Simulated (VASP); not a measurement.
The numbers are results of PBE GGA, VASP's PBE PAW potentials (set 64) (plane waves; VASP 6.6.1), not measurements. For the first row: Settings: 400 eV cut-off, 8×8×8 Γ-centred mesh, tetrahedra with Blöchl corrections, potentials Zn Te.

```json
[
 {"system": "ZnTe (zinc blende)", "energy (eV/atom)": "-2.5932"},
 {"system": "Zn (hcp)", "energy (eV/atom)": "-1.1046"},
 {"system": "Te (trig)", "energy (eV/atom)": "-3.1422"}
]
```

The references are the elements' solids at the same level; no temperature or zero-point terms are added.    Spin-orbit coupling is left out.

### Question
What is the formation energy per atom of ZnTe?

### Answer
The references average (1×(-1.1046) + 1×(-3.1422))/2 = -2.1234 eV, so the formation energy is -2.5932 − (-2.1234) = -0.470 eV/atom. Measured: -0.610 eV/atom at 298 K (as given by Yubo Zhang et al., npj Computational Materials (2018), doi:10.1038/s41524-018-0065-z).
